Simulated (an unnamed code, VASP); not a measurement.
# BAs: VASP beside the unnamed code

One calculation is typed for both programs; each brings its own data sets. How far apart do they land? The cell is taken from a series of runs on this material, whose earlier steps may have relaxed, scaled, displaced or heated it; both programs get it as it stands.

Main program and level: unnamed code; plane waves, with VASP 6.6.1 beside it; PBE.

### 1. The structure

Symmetry: I-4m2, No. 119, tetragonal system. The conventional cell has a = 3.394 Å, b = 3.394 Å, c = 4.857 Å, α = 90.00°, β = 90.00°, γ = 90.00°. B has 4 As at 2.09 Å nearest. As has 4 B at 2.09 Å nearest. Farther neighbours are not listed.

### 2. The unnamed code: zone-centre phonons, PBE

The unnamed code runs on its PAW soft_1 files.

Second derivatives magnify differences that forces hide, and they need a tight electronic threshold.

The input, input.yaml:

```yaml
crystal:
  lattice:
    - [0.0, 2.400227381, 2.4287106515]
    - [2.400227381, 0.0, 2.4287106515]
    - [2.400227381, 2.400227381, 0.0]
  atoms:
    - { symbol: B, position: [0.0, 0.0, 0.0] }
    - { symbol: As, position: [0.75, 0.75, 0.75] }
kpoints:
  mp_grid: { grid: [12, 12, 12] }
hamiltonian:
  xc: pbe
  pseudopotentials: { kind: paw, paw: { folder: soft_1 } }
scf:
  occupations: { method: fixed }
output:
  eigenvalues: true
phonons:
  method: dfpt
  dielectric: true
  rigid_motions: translations
```

Launch:

```sh
$ dft run input.yaml --threads 4 --pin off --max-ram 10240MiB --backend cpu --events-out ev --progress --plain --runs-dir out
```

Numbers of over 12 decimals in the logs are rounded to 6 here.

Log:

```text
Engine: dft, aarch64-unknown-linux-gnu
Pseudopotentials: kind: paw
Pseudopotential: B, paw, valence charge 3, recommended cutoff 420 eV (normal), soft_1/B.paw
Pseudopotential: As, paw, valence charge 15, recommended cutoff 420 eV (normal), soft_1/As.paw
Functional definition: PBE
  parameter kappa = 0.804
  parameter beta = 0.066725
  exchange = pbe_x(kappa = kappa, mu = beta*pi^2/3)
  correlation = pbe_c(beta = beta)
Crystal: 2 atoms, lattice volume = 27.984 Å³
Basis set: ecut = 420 eV, 537 PW (Γ), exchange–correlation on 48×48×48 points (8 copies of the dense FFT grid, shifted against one another)
Bands: 13, of which v1, the nominal top of the filled ones, is band 9 counted from 1 (8 counted from 0)
Symmetry: 8 space group operations
k-points: 868 of 1728 (irreducible under 1 space group operation, time reversal used)
Non-local potential: B, projectors of the file, l = 0: 2, l = 1: 2, l = 2: 1
Non-local potential: As, projectors of the file, l = 0: 2, l = 1: 2, l = 2: 3, l = 3: 1
PAW form: soft (Blöchl's): semilocal exchange-correlation on the pseudo side does not see the compensation charge
PAW one-centre angular grid: B, 110 points (default); XC on 64 Gauss nodes
PAW one-centre angular grid: As, 590 points (default); XC on 64 Gauss nodes
Initial density: superposition of atomic densities (chi_scale 0.1, normalization cell, long waves kept (reshape's long-wave potential 0.00 eV rms))
Initial wavefunctions: pseudopotential atomic-orbital guess
Functional: x = pbe(κ = 0.804, μ = 0.219515), c = pbe(β = 0.066725)
SCF iter   1: F=—  HF=-5012.700266 eV  |F-HF|=—  |Δ(HF+E_count)|=         —  Δρ=7.46e-2  dr2=2.03e0  ethr=3.10e-3  ⟨swp⟩=4.3  Hψ=57432  notcnv=0  defer=1059
preconditioner: auto → none  [insulator: Δε(μ)=1.648 eV  Ē_g=12.222 eV  n_scr=8 (ndim 8)  ℏωp=19.9 eV  f_vac=0.000  ε∞_Penn≈3.6]
SCF iter   2: F=—  HF=-5012.141787 eV  |F-HF|=—  |Δ(HF+E_count)|=   5.58e-1  Δρ=2.53e-2  dr2=1.59e-1  ethr=3.10e-3  ⟨swp⟩=2.5  Hψ=24602  notcnv=0  defer=1345
SCF iter   3: F=—  HF=-5012.110641 eV  |F-HF|=—  |Δ(HF+E_count)|=   3.11e-2  Δρ=1.11e-2  dr2=2.33e-2  ethr=8.83e-4  ⟨swp⟩=2.4  Hψ=17401  notcnv=0  defer=1646
SCF iter   4: F=—  HF=-5012.110340 eV  |F-HF|=—  |Δ(HF+E_count)|=   3.00e-4  Δρ=4.25e-3  dr2=3.92e-3  ethr=1.29e-4  ⟨swp⟩=3.0  Hψ=18553  notcnv=0  defer=1705
SCF iter   5: F=—  HF=-5012.109680 eV  |F-HF|=—  |Δ(HF+E_count)|=   6.60e-4  Δρ=8.90e-4  dr2=1.55e-4  ethr=2.18e-5  ⟨swp⟩=3.0  Hψ=20808  notcnv=0  defer=1735
SCF iter   6: F=—  HF=-5012.109702 eV  |F-HF|=—  |Δ(HF+E_count)|=   2.18e-5  Δρ=1.08e-4  dr2=2.06e-6  ethr=8.63e-7  ⟨swp⟩=3.0  Hψ=20531  notcnv=0  defer=1618
SCF iter   7: F=—  HF=-5012.109704 eV  |F-HF|=—  |Δ(HF+E_count)|=   2.01e-6  Δρ=7.53e-6  dr2=1.07e-8  ethr=1.15e-8  ⟨swp⟩=2.0  Hψ=14769  notcnv=0
SCF iter   8: F=—  HF=-5012.109704 eV  |F-HF|=—  |Δ(HF+E_count)|=   2.08e-8  Δρ=5.31e-7  dr2=6.75e-11  ethr=1.00e-12  ⟨swp⟩=7.0  Hψ=76783  notcnv=0
SCF iter   9: F=-5012.109704 eV  HF=-5012.109704 eV  |F-HF|=0.00e0  |Δ(HF+E_count)|=  4.18e-11  Δρ=5.18e-8  dr2=6.61e-13  ethr=1.00e-12  ⟨swp⟩=6.0  Hψ=47583  notcnv=0
SCF 1 converged in 9 iterations: F = -5012.109704 eV  dr2 = 6.61e-13
  greatest PAW one-centre occupation: 0.999 electrons in one spin orbital (limit 2), on the As atom at site 1 (counted from 0), in its partial waves of l = 2
NSCF: frozen V_eff on 3 k-points
DFPT response loops at Γ: preconditioner auto → none (the input reference at scf.mixing.eps_inf says where Resta's filter doesn't serve); β = 0.50; Broyden in place of MSR1
── the response to a field inside a basis, on 12×12×12 k-points: an SCF that follows is theirs, and a resumed run solves both again ──
Bands: 10, of which v1, the nominal top of the filled ones, is band 9 counted from 1 (8 counted from 0)
k-points: 468 of 1728 (irreducible under 2 space group operations, time reversal used)
Initial density: handed on by an earlier stage of this run
Initial wavefunctions: pseudopotential atomic-orbital guess (no wavefunctions were taken with the density)
Eigensolver: Dense (468 Hₖ)
SCF iter   1: F=—  HF=-5012.109292 eV  |F-HF|=—  |Δ(HF+E_count)|=         —  Δρ=1.17e-4  dr2=9.04e-7  ethr=1.00e-1
preconditioner: auto → none  [insulator: Δε(μ)=1.276 eV  Ē_g=9.536 eV  n_scr=8 (ndim 8)  ℏωp=19.9 eV  f_vac=0.001  ε∞_Penn≈5.3]
SCF iter   2: F=—  HF=-5012.109293 eV  |F-HF|=—  |Δ(HF+E_count)|=   1.07e-6  Δρ=6.30e-5  dr2=3.01e-7  ethr=5.02e-9
SCF iter   3: F=-5012.109293 eV  HF=-5012.109293 eV  |F-HF|=2.08e-8  |Δ(HF+E_count)|=   4.58e-7  Δρ=1.24e-5  dr2=2.59e-8  ethr=1.67e-9
SCF 1 converged in 3 iterations: F = -5012.109293 eV  dr2 = 2.59e-8
DFPT response loops at Γ: mixed as the last ones told, above
SCF converged after 9 iterations
Free energy (F): -5012.109704 eV
Harris-Foulkes:  -5012.109704 eV  (|F-HF|=0.00e0)
Internal energy: -5012.109704 eV  (E = F + TS)
E sigma→0 (E₀):  -5012.109704 eV
Fermi energy:    10.331378 eV
--- Per-component energies (eV) ---
  E_band       = -224.161016
  E_kinetic    = 145.749108
  E_local      = -1977.973457  (includes V_loc(G=0)·N_el)
  E_nonlocal   = -384.212798
  E_hartree    = 1110.305316
  E_xc         = -102.941947
  E_vxc        = -112.100168  (∫ρ·V_xc dr)
  E_paw        = -2092.419762  (= ΣΔE_a)
  E_vpaw       = -116.234307  (= ΣTr[D̂ρ^β])
  E_aug_tail   = -0.000003  (compensation charges beyond the density's cutoff)
  E_ewald      = -1710.616160
  E_smearing   = -0.000000  (= −TS)
  E_closure    = 0.000000  (closes the sum)
  Σ components = -5012.109704   (vs F -5012.109704, Δ=0.00e0)
--- Band table (eV; the first three rows and the last of 868) ---
  k-point 0: bands = [... 5 lower, -4.8689, 10.2172, 10.3314, 10.3314, 13.5158, 13.5158, 13.5917, 14.6272]
  k-point 1: bands = [... 5 lower, -4.7576, 9.2622, 10.0442, 10.1217, 13.6309, 13.7977, 13.8524, 15.3075]
  k-point 2: bands = [... 5 lower, -4.4276, 7.3788, 9.5864, 9.6779, 13.4652, 14.3926, 14.4225, 16.7042]
  k-point 867: bands = [... 5 lower, -2.0964, 1.7066, 8.4497, 8.5871, 12.8214, 15.0169, 15.1018, 19.1221]
--- Phonons (Γ-DFPT): 4 representative perturbations + reference, on 868 of 1728 k-points (Σ response iterations 12) ---
  k mesh reduced under 1 symmetry operation, with k and −k counted as one. Each operation leaves every solved perturbation unchanged. A smaller set is not considered because the run solves the response to a homogeneous field
  ASR residual: 4.063e-5 → 0.000e0 eV/Å²; symmetrization residual: 3.572e-6 eV/Å²
  ASR residual per site (eV/Å²): 4.06e-5 7.81e-6
  Γ frequencies (cm⁻¹): 0.00 0.00 0.00 672.10 673.21 673.21
  ε∞ (high-frequency dielectric tensor):
        9.821913    -0.000000     0.000000
       -0.000000     9.821913     0.000000
        0.000000     0.000000    10.029651
  ε⁰ (static dielectric tensor: ions relaxed, cell fixed):
        9.897510    -0.000000    -0.000000
       -0.000000     9.897510     0.000000
       -0.000000     0.000000    10.098827
  ε⁰ − ε∞ (ionic part):
        0.075597    -0.000000    -0.000000
       -0.000000     0.075597     0.000000
       -0.000000     0.000000     0.069176
  softest optical mode at Γ: 672.10 cm⁻¹; the repairs (sum rule, projections) moved no ω² at Γ by more than (1.25 cm⁻¹)²
  Born effective charges Z* (e; rows j = field, columns β = displacement):
    site 0:
        -0.42904    0.00000    0.00000
         0.00000   -0.42904   -0.00000
         0.00000   -0.00000   -0.40973
    site 1:
         0.42904   -0.00000   -0.00000
         0.00000    0.42904    0.00000
        -0.00000    0.00000    0.40973
  Z* charge neutrality: 2.764e-4 e pre-enforcement
  solved inside a basis spanned on kpoints, on 12×12×12 k-points, its susceptibility summed on 16×16×16: ε∞ is read to err by 2.8e-2, Z* by 1.6e-2 e (field_mesh: kpoints solves on kpoints); Z* is corrected for what the basis lacks
  optical modes at Γ without the LO–TO term, one row a degenerate level:
      ω (cm⁻¹)  modes    IR ((D/Å)²/amu)
        672.10      1             0.4100
        673.21      2             0.8991
  optical modes at Γ + LO–TO along q̂ = [1.0000, 0.0000, 0.0000]:
      ω (cm⁻¹)  modes    IR ((D/Å)²/amu)
        672.10      1             0.4100
        673.21      1             0.4495
        675.80      1             0.4495
  optical modes at Γ + LO–TO along q̂ = [0.0000, 1.0000, 0.0000]:
      ω (cm⁻¹)  modes    IR ((D/Å)²/amu)
        672.10      1             0.4100
        673.21      1             0.4495
        675.80      1             0.4495
  optical modes at Γ + LO–TO along q̂ = [0.0000, 0.0000, 1.0000]:
      ω (cm⁻¹)  modes    IR ((D/Å)²/amu)
        673.21      2             0.8991
        674.41      1             0.4100
```

The job ended after 64 s (4 threads of Arm Neoverse V2, shared host; peak memory 1.4 GiB).

(Continued in part 2 of 2.)

[Lines on the potential files, build, host, timing and source positions are cut from VASP's logs without a mark.]

[Logs are printed without paths, hosts, clocks, repeated set-up lines and the standing remarks that a program may print on its own settings, such as how far it seeks lower states.]

[Hosts, paths, dates, database ids (printed as entryN), source tags and the programs' standing remarks are cut or masked in the printed files.]

[VASP runs that did not converge can be left out without a line of their own.]
